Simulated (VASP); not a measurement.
```xyz
3
Lattice="0.0000 3.1876 3.1876 3.1876 0.0000 3.1876 3.1876 3.1876 0.0000" Properties=species:S:1:pos:R:3 pbc="T T T"
Ba     0.0000     0.0000     0.0000
F      1.5938     1.5938     1.5938
F      4.7813     4.7813     4.7813
```

Method: revPBE GGA, VASP's PBE PAW potentials (set 64) (plane waves; VASP). Run with 520 eV cut-off, 6×6×6 Γ-centred mesh, Gaussian smearing of 0.050 eV, potentials Ba_sv F.

Problem. Give the energy at these volumes per atom, relative to the lowest: 20.22, 20.87, 21.51, 22.16, 22.80 Å³.

Solution. 14.2, 3.7, 0.0, 2.0, 8.8 meV/atom. A third-order Birch-Murnaghan fit gives B0 = 46.2 GPa and B0′ = 4.9.

Measured: bulk modulus 57.0 GPa (computed value off by -18.9 %), as given by On the Morphology of Group II Metal Fluoride Nanocrystals at Finite Temperature and Partial Pressure of HF, PMC6154342. The calculation is for a static lattice, while the measured bulk modulus holds thermal and zero-point effects, which are part of the difference.

The compound is BaF2 in the fluorite structure. It was relaxed first, which changed the volume by +9 %.
